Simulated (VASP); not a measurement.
# LaTeCl (P4/nmm) in VASP: notebook

Runs on LaTeCl. Level: PBEsol. Tasks: single point.

All numbers are computed with VASP 6.6.1; they aren't measurements. Logs are shortened: lines on timing, memory, paths and dates and some standing lists are left out, and cuts for length are marked.

## (1) The cell of the first run

It takes space group P4/nmm (No. 129, tetragonal). Conventional cell: a = 4.525 Å, b = 4.525 Å, c = 8.264 Å, α = 90.00°, β = 90.00°, γ = 90.00°. La (site symmetry 4mm) has 4 Cl at 3.01 Å and 5 Te at 3.28 to 3.35 Å within 4.0 Å. Te (site symmetry 4mm) has 5 La at 3.28 to 3.35 Å and 4 Cl at 3.75 Å and 4 Te at 3.93 Å within 4.3 Å. Within 4.0 Å of Cl (site symmetry -4m2) lie 4 La at 3.01 Å and 4 Cl at 3.20 Å and 4 Te at 3.75 Å.

## (2) Single point, PBEsol

Input file INCAR:

```
  PREC = Accurate
  ENCUT = 520
  EDIFF = 1E-6
  ISMEAR = 0
  SIGMA = 0.01
  LREAL = False
  LASPH = True
  NELM = 100
  ALGO = Normal
  ISIF = 2
  LWAVE = False
  LCHARG = False
  GGA = PS
  NBANDS = 33
```

Input file KPOINTS:

```
regular mesh
0
Gamma
  4 4 3
```

Input file POSCAR:

```
LaTeCl
1.0
    4.5246371996      0.0000000000      0.0000000000
    0.0000000000      4.5246371996      0.0000000000
    0.0000000000      0.0000000000      8.2642736195
La Te Cl
2 2 2
Direct
    0.0000000000      0.5000000000      0.7591020000
    0.5000000000      0.0000000000      0.2408980000
    0.0000000000      0.5000000000      0.3619310000
    0.5000000000      0.0000000000      0.6380690000
    0.0000000000      0.0000000000      0.0000000000
    0.5000000000      0.5000000000      0.0000000000
```

Potentials or basis: VASP PAW PBE potentials, release 64 (La, Te, Cl).

Started as:

```console
$ cat potpaw_PBE.64/La/POTCAR potpaw_PBE.64/Te/POTCAR potpaw_PBE.64/Cl/POTCAR > POTCAR
$ mpirun -np 1 vasp_std > vasp.out
```

OUTCAR:

```text
PREC = Accurate
   ENCUT = 520
   EDIFF = 1E-6
   ISMEAR = 0
   LREAL = False
   LASPH = True
   NELM = 100
   ISIF = 2
   GGA = PS

 ion  position               nearest neighbor table
   1  0.000  0.500  0.759-   5 3.01   6 3.01   5 3.01   6 3.01   3 3.28   4 3.35   4 3.35   4 3.35
                             4 3.35
   2  0.500  0.000  0.241-   5 3.01   6 3.01   6 3.01   5 3.01   4 3.28   3 3.35   3 3.35   3 3.35
                             3 3.35
   3  0.000  0.500  0.362-   1 3.28   2 3.35   2 3.35   2 3.35   2 3.35
   4  0.500  0.000  0.638-   2 3.28   1 3.35   1 3.35   1 3.35   1 3.35
   5  0.000  0.000  0.000-   1 3.01   2 3.01   1 3.01   2 3.01
   6  0.500  0.500  0.000-   1 3.01   2 3.01   2 3.01   1 3.01

  LATTYP: Found a simple tetragonal cell.
 ALAT       =     4.5246371996
 C/A-ratio  =     1.8265052544

  Lattice vectors:

 A1 = (   4.5246371996,   0.0000000000,   0.0000000000)
 A2 = (   0.0000000000,   4.5246371996,   0.0000000000)
 A3 = (   0.0000000000,   0.0000000000,   8.2642736195)

Analysis of symmetry for initial positions (statically):
=====================================================================
 Subroutine PRICEL returns:
 Original cell was already a primitive cell.

 Routine SETGRP: Setting up the symmetry group for a
 simple tetragonal supercell.

 Subroutine GETGRP returns: Found 16 space group operations
 (whereof  8 operations were pure point group operations)
 out of a pool of 16 trial point group operations.

The static configuration has the point symmetry D_2d.
 The point group associated with its full space group is D_4h.

Analysis of symmetry for dynamics (positions and initial velocities):
=====================================================================
 Subroutine PRICEL returns:
 Original cell was already a primitive cell.

 Routine SETGRP: Setting up the symmetry group for a
 simple tetragonal supercell.

 Subroutine GETGRP returns: Found 16 space group operations
 (whereof  8 operations were pure point group operations)
 out of a pool of 16 trial point group operations.

The dynamic configuration has the point symmetry D_2d.
 The point group associated with its full space group is D_4h.

 Subroutine INISYM returns: Found 16 space group operations
 (whereof  8 operations are pure point group operations),
 and found     1 'primitive' translations

----------------------------------------------------------------------------------------

                                     Primitive cell

  volume of cell :     169.1890

  direct lattice vectors                    reciprocal lattice vectors
     4.524637200  0.000000000  0.000000000     0.221012195  0.000000000  0.000000000
     0.000000000  4.524637200  0.000000000     0.000000000  0.221012195  0.000000000
     0.000000000  0.000000000  8.264273620     0.000000000  0.000000000  0.121002770

  length of vectors
     4.524637200  4.524637200  8.264273620     0.221012195  0.221012195  0.121002770

  position of ions in fractional coordinates (direct lattice)
     0.000000000  0.500000000  0.759102000
     0.500000000  0.000000000  0.240898000
     0.000000000  0.500000000  0.361931000
     0.500000000  0.000000000  0.638069000
     0.000000000  0.000000000  0.000000000
     0.500000000  0.500000000  0.000000000

  ion indices of the primitive-cell ions
   primitive index   ion index
                 1           1
                 2           2
                 3           3
                 4           4
                 5           5
                 6           6

----------------------------------------------------------------------------------------

 KPOINTS: regular mesh

Automatic generation of k-mesh.
 Grid dimensions read from file:
 generate k-points for:    4    4    3

 Generating k-lattice:

  Cartesian coordinates                     Fractional coordinates (reciprocal lattice)
     0.055253049  0.000000000  0.000000000     0.250000000  0.000000000  0.000000000
     0.000000000  0.055253049  0.000000000     0.000000000  0.250000000  0.000000000
     0.000000000  0.000000000  0.040334257     0.000000000  0.000000000  0.333333333

  Length of vectors
     0.055253049  0.055253049  0.040334257

  Shift w.r.t. Gamma in fractional coordinates (k-lattice)
     0.000000000  0.000000000  0.000000000

 Subroutine IBZKPT returns following result:
 ===========================================

 Found     12 irreducible k-points:

 Following reciprocal coordinates:
            Coordinates               Weight
  0.000000  0.000000  0.000000      1.000000
  0.250000  0.000000  0.000000      4.000000
  0.500000  0.000000  0.000000      2.000000
  0.250000  0.250000  0.000000      4.000000
  0.500000  0.250000  0.000000      4.000000
  0.500000  0.500000  0.000000      1.000000
  0.000000  0.000000  0.333333      2.000000
  0.250000  0.000000  0.333333      8.000000
  0.500000  0.000000  0.333333      4.000000
  0.250000  0.250000  0.333333      8.000000
  0.500000  0.250000  0.333333      8.000000
  0.500000  0.500000  0.333333      2.000000
   k-points           NKPTS =     12   k-points in BZ     NKDIM =     12   number of bands    NBANDS=     33
   number of dos      NEDOS =    301   number of ions     NIONS =      6
   total plane-waves  NPLWV =  82944
   dimension x,y,z NGX =    36 NGY =   36 NGZ =   64
   dimension x,y,z NGXF=    72 NGYF=   72 NGZF=  128
   ions per type =               2   2   2
   NGX,Y,Z   is equivalent  to a cutoff of  13.23, 13.23, 12.87 a.u.
   NGXF,Y,Z  is equivalent  to a cutoff of  26.45, 26.45, 25.75 a.u.
 SYSTEM =  unknown system
   PREC   = accura    normal or accurate (medium, high low for compatibility)
   ISTART =      0    job   : 0-new  1-cont  2-samecut
   ICHARG =      2    charge: 1-file 2-atom 10-const
   ISPIN  =      1    spin polarized calculation?
   LNONCOLLINEAR =      F non collinear calculations
   LSORBIT =      F    spin-orbit coupling
   LASPH  =      T    aspherical Exc in radial PAW
   ENCUT  =  520.0 eV  38.22 Ry    6.18 a.u.   8.41  8.41 15.37*2*pi/ulx,y,z
   NELM   =    100;   NELMIN=  2; NELMDL= -5     # of ELM steps
   EDIFF  = 0.1E-05   stopping-criterion for ELM
   LREAL  =      F    real-space projection
   EDIFFG = 0.1E-04   stopping-criterion for IOM
   NSW    =      0    number of steps for IOM
   IBRION =     -1    ionic relax: 0-MD 1-quasi-New 2-CG
   NFREE  =      0    steps in history (QN), initial steepest desc. (CG)
   ISIF   =      2    stress and relaxation
   ISYM   =      2    0-nonsym 1-usesym 2-fastsym
   POTIM  = 0.5000    time-step for ionic-motion
   TEBEG  =    0.0;   TEEND  =   0.0 temperature during run
   PSTRESS=    0.0 pullay stress
   NELECT =      48.0000    total number of electrons
   NUPDOWN=      -1.0000    fix difference up-down
   EMIN   =  10.00;   EMAX   =-10.00  energy-range for DOS
   EFERMI =   0.00;   METHOD = LEGACY
   ISMEAR =     0;   SIGMA  =   0.01  broadening in eV -4-tet -1-fermi 0-gaus
   EFERMI_NEDOS =   21; number of points for ismear=-14 and -15
   IALGO  =     38    algorithm
   IMIX   =      4    mixing-type and parameters
     AMIX     =   0.40;   BMIX     =  1.00
     AMIX_MAG =   1.60;   BMIX_MAG =  1.00
  volume/ion in A,a.u.               =      28.20       190.29
  Fermi-wavevector in a.u.,A,eV,Ry     =   1.075717  2.032809 15.744200  1.157166
  Thomas-Fermi vector in A             =   2.211581
   LORBIT       =      0    0 simple, 1 ext, 2 COOP (PROOUT), +10 PAW based schemes
   GGA     = PS    functional components
   LHFCALC =     F    Hartree Fock is set to
   AEXX    =    0.0000 exact exchange contribution
   IVDW    =     0    specifies the selected vdW correction
   LEPSILON=     F    determine dielectric tensor
   LRPA    =     F    only Hartree local field effects (RPA)
 non-spin polarized calculation
 Gauss-broadening in eV      SIGMA  =   0.01
  energy-cutoff  :      520.00
  volume of cell :      169.19
 maximum number of plane-waves:      4579
 NGX is ok and might be reduce to    36
   NGX = 17   NGY = 17   NGZ = 31

 number of electron      48.0000002 magnetization

 Free energy of the ion-electron system (eV)
  ---------------------------------------------------
  ext. energy  EPLUGINS =         0.00000000
  ---------------------------------------------------
  free energy    TOTEN  =       -33.66416856 eV

  energy without entropy =      -33.66416856  energy(sigma->0) =      -33.66416856

 E-fermi :   6.7402     XC(G=0):  -9.8219

 val. band max:        6.5902011133   @ k =   0.0000   0.0000   0.0000
 cond. band min:       7.1097549688   @ k =   0.0000   0.0000   0.0000
 fundamental gap:      0.5195538555
 Fermi energy:         6.7402487525

 k-point     1 :       0.0000    0.0000    0.0000
  band No.  band energies     occupation
      1     -26.0957      2.00000
      2     -26.0882      2.00000
      3     -10.7440      2.00000
      4      -9.7895      2.00000
      5      -9.7725      2.00000
      6      -9.7725      2.00000
[... 25 lines left out ...]
     32       8.7411      0.00000
     33       8.8136      0.00000

 k-point     2 :       0.2500    0.0000    0.0000
  band No.  band energies     occupation
      1     -26.0906      2.00000
      2     -26.0852      2.00000
      3     -10.6367      2.00000
      4     -10.0445      2.00000
      5      -9.8755      2.00000
      6      -9.8067      2.00000
[... 25 lines left out ...]
     32       8.7549      0.00000
     33       8.7963      0.00000
[... 322 lines left out ...]
     32       8.7599      0.00000
     33       8.7959      0.00000

 k-point    12 :       0.5000    0.5000    0.3333
  band No.  band energies     occupation
      1     -26.0759      2.00000
      2     -26.0759      2.00000
      3     -10.4229      2.00000
      4     -10.4229      2.00000
      5      -9.9052      2.00000
      6      -9.9052      2.00000
[... 25 lines left out ...]
     32       8.7322      0.00000
     33       8.7864      0.00000

------------------------ aborting loop because EDIFF is reached ----------------------------------------

  FORCE on cell =-STRESS in cart. coord.  units (eV):
  Direction    XX          YY          ZZ          XY          YZ          ZX
  --------------------------------------------------------------------------------------
  -------------------------------------------------------------------------------------
  Total       -1.7498265     -1.7498265     -1.7619951      0.0000000      0.0000000     -0.0000000
  in kB      -16.5704137    -16.5704137    -16.6856476      0.0000000      0.0000000     -0.0000000
  external PRESSURE =     -16.6088250 kB  Pullay stress =       0.0000000 kB

 VOLUME and BASIS-vectors are now :
 -----------------------------------------------------------------------------
  energy-cutoff  :      520.00
  volume of cell :      169.19
      direct lattice vectors                 reciprocal lattice vectors
     4.524637200  0.000000000  0.000000000     0.221012195  0.000000000  0.000000000
     0.000000000  4.524637200  0.000000000     0.000000000  0.221012195  0.000000000
     0.000000000  0.000000000  8.264273620     0.000000000  0.000000000  0.121002770

 POSITION                                       TOTAL-FORCE (eV/Angst)
 -----------------------------------------------------------------------------------
      0.00000      2.26232      6.27343         0.000000      0.000000      0.089355
      2.26232      0.00000      1.99085        -0.000000      0.000000     -0.089355
      0.00000      2.26232      2.99110         0.000000     -0.000000      0.014202
      2.26232      0.00000      5.27318        -0.000000      0.000000     -0.014202
      0.00000      0.00000      0.00000         0.000000     -0.000000     -0.000000
      2.26232      2.26232      0.00000         0.000000      0.000000     -0.000000
 -----------------------------------------------------------------------------------
    total drift:                                0.000000      0.000000      0.000000

  FREE ENERGIE OF THE ION-ELECTRON SYSTEM (eV)
  ---------------------------------------------------
  free  energy   TOTEN  =       -33.6641685593 eV

  energy  without entropy=      -33.6641685593  energy(sigma->0) =      -33.66416856
```

It took 43 s on 1 thread of Intel Xeon 6975P-C (Granite Rapids), shared host; peak memory 0.3 GiB.

Results:

- Free energy: -33.6642 eV
- Pressure: -1.7 GPa
- Largest force: 0.089 eV/Å
- Band gap on the k mesh: 0.52 eV, direct

Forces on the atoms (eV/Å):
```
La   0.000  0.000  0.089
La   0.000  0.000 -0.089
Te   0.000  0.000  0.014
Te   0.000  0.000 -0.014
Cl   0.000  0.000  0.000
Cl   0.000  0.000  0.000
```

Levels at points of the mesh, in eV from the valence-band top:
```csv
k point,band 20,band 21,band 22,band 23,band 24,band 25,band 26,band 27,band 28,band 29
"(0.00, 0.00, 0.00)",-1.61,-1.61,-0.03,-0.03,0.00,0.52,1.73,1.93,2.04,2.04
"(0.50, 0.00, 0.00)",-2.32,-1.63,-1.63,-1.17,-1.17,1.96,1.96,2.10,2.10,2.10
"(0.50, 0.50, 0.00)",-2.44,-1.69,-1.69,-0.94,-0.94,1.92,1.92,2.12,2.12,2.13
```

Caveat: the PAW data sets were made with another functional, which shifts forces and pressure a little; spin-orbit coupling is left out, which moves the levels of the heavy elements.

## (3) Single point, PBEsol

This run uses another cell than the first one, of 28.77 Å³/atom, 1.020 times its volume.

Input file INCAR:

```
ALGO     = Normal         # electronic algorithm
EDIFF    = 1E-7           # SCF threshold, eV
ENCUT    = 520            # plane-wave cutoff, eV
GGA      = PS             # functional
ISIF     = 2              # what is computed and relaxed
ISMEAR   = 0              # smearing method
LASPH    = T              # aspherical terms in the spheres
LCHARG   = T              # write CHGCAR
LELF     = T              # ELF
LREAL    = F              # projectors in reciprocal space
LVHAR    = T            
LWAVE    = F              # write WAVECAR
NBANDS   = 33             # bands
NELM     = 60             # most SCF steps
PREC     = Accurate       # precision mode
SIGMA    = 0.01           # smearing width, eV
```

Input file KPOINTS:

```
k-points
0
Gamma
  4 4 3
```

POSCAR, as its differences from that of step 2:

```diff
@@ -2,5 +2,5 @@
 1.0
-    4.5246371996      0.0000000000      0.0000000000
-    0.0000000000      4.5246371996      0.0000000000
-    0.0000000000      0.0000000000      8.2642736195
+    4.5552100000      0.0000000000      0.0000000000
+    0.0000000000      4.5552100000      0.0000000000
+    0.0000000000      0.0000000000      8.3201150000
 La Te Cl
```

Potentials or basis: VASP PAW PBE potentials, release 64 (La, Te, Cl).

Started as:

```console
$ cat potpaw_PBE.64/La/POTCAR potpaw_PBE.64/Te/POTCAR potpaw_PBE.64/Cl/POTCAR > POTCAR
$ mpirun -np 1 vasp_std > vasp.out
```

Run time: 48 s. Hardware: 1 thread of Intel Xeon 6975P-C (Granite Rapids), shared host; peak memory 0.31 GiB.

It converged, with:

```yaml
Free_energy: -33.6173 eV
Pressure: -2.7 GPa
Largest_force: 0.088 eV/Å
Band_gap_on_the_k_mesh: 0.58 eV, direct
```

Forces on the atoms (eV/Å):
```
La   0.000  0.000  0.088
La   0.000  0.000 -0.088
Te   0.000  0.000  0.017
Te   0.000  0.000 -0.017
Cl   0.000  0.000  0.000
Cl   0.000  0.000  0.000
```

Levels at points of the mesh, in eV from the valence-band top:
```
           k point  band 22  band 23  band 24  band 25  band 26  band 27
(0.00, 0.00, 0.00)    -0.02    -0.02     0.00     0.58     1.73     1.93
(0.50, 0.00, 0.00)    -1.56    -1.11    -1.11     1.93     1.93     2.06
(0.50, 0.50, 0.00)    -1.62    -0.90    -0.90     1.89     1.89     2.07
```

Caveat: the PAW data sets were made with another functional, which shifts forces and pressure a little; spin-orbit coupling is left out, which moves the levels of the heavy elements. A k mesh can miss the band edges.

## (4) Single point, PBEsol

This run uses another cell than the first one, of 29.35 Å³/atom, 1.041 times its volume.

Input file INCAR:

```
SYSTEM = LaTeCl
ALGO = Normal
EDIFF = 1E-7
ENCUT = 520
GGA = PS
ISIF = 2
ISMEAR = 0
LASPH = .True.
LCHARG = .True.
LELF = .True.
LREAL = .False.
LVHAR = .True.
LWAVE = .False.
NBANDS = 33
NELM = 80
PREC = Accurate
SIGMA = 0.01
```

Input file KPOINTS:

```
k-points
0
Gamma
  4 4 3
  0 0 0
```

POSCAR, as its differences from that of step 3:

```diff
@@ -2,5 +2,5 @@
 1.0
-    4.5552100000      0.0000000000      0.0000000000
-    0.0000000000      4.5552100000      0.0000000000
-    0.0000000000      0.0000000000      8.3201150000
+    4.5853778328      0.0000000000      0.0000000000
+    0.0000000000      4.5853778328      0.0000000000
+    0.0000000000      0.0000000000      8.3752167052
 La Te Cl
```

Started as:

```console
$ cat potpaw_PBE.64/La/POTCAR potpaw_PBE.64/Te/POTCAR potpaw_PBE.64/Cl/POTCAR > POTCAR
$ mpirun -np 1 vasp_std > vasp.out
```

It took 48 s on 1 thread of Intel Xeon 6975P-C (Granite Rapids), shared host; peak memory 0.31 GiB.

Results (log left out):

| Quantity | Value |
| --- | --- |
| Free energy | -33.5487 eV |
| Pressure | -3.7 GPa |
| Largest force | 0.087 eV/Å |
| Band gap on the k mesh | 0.64 eV, direct |

Forces in eV/Å, atoms in the order of the input:
```
La   0.000  0.000  0.087
La   0.000  0.000 -0.087
Te   0.000  0.000  0.020
Te   0.000  0.000 -0.020
Cl   0.000  0.000  0.000
Cl   0.000  0.000  0.000
```

Stress tensor (GPa, compression positive):
```
-3.65  0.00  0.00
 0.00 -3.65  0.00
 0.00  0.00 -3.75
```

Levels at points of the mesh, in eV from the valence-band top:
```tsv
k point	band 21	band 22	band 23	band 24	band 25	band 26	band 27	band 28
(0.00, 0.00, 0.00)	-1.49	-0.01	-0.01	0.00	0.64	1.72	1.92	1.96
(0.50, 0.00, 0.00)	-1.49	-1.49	-1.05	-1.05	1.89	1.89	2.02	2.02
(0.50, 0.50, 0.00)	-1.55	-1.55	-0.86	-0.86	1.86	1.86	2.03	2.03
```

Caveat: the PAW data sets were made with another functional, which shifts forces and pressure a little; spin-orbit coupling is left out, which moves the levels of the heavy elements. A k mesh can miss the band edges.

## (5) Summary

| cell | gap on the mesh (eV) | pressure (GPa) | largest force (eV/Å) |
| --- | --- | --- | --- |
| a = 4.525, b = 4.525, c = 8.264 Å, 6 atoms | 0.52 | -1.7 | 0.09 |
| a = 4.555, b = 4.555, c = 8.320 Å, 6 atoms | 0.58 | -2.7 | 0.09 |
| a = 4.585, b = 4.585, c = 8.375 Å, 6 atoms | 0.64 | -3.7 | 0.09 |

Alike in all rows: task single point; level PBEsol; potentials or basis VASP PAW PBE potentials, release 64 (La, Te, Cl); no spin polarisation; k mesh 4 × 4 × 3; cutoff (eV) 520; smearing gaussian 0.01 eV.

Caveats: the PAW data sets were made with another functional, which shifts forces and pressure a little; spin-orbit coupling is left out, which moves the levels of the heavy elements.

Total energies depend on the potentials used, so only differences within one code and one set of settings carry meaning.
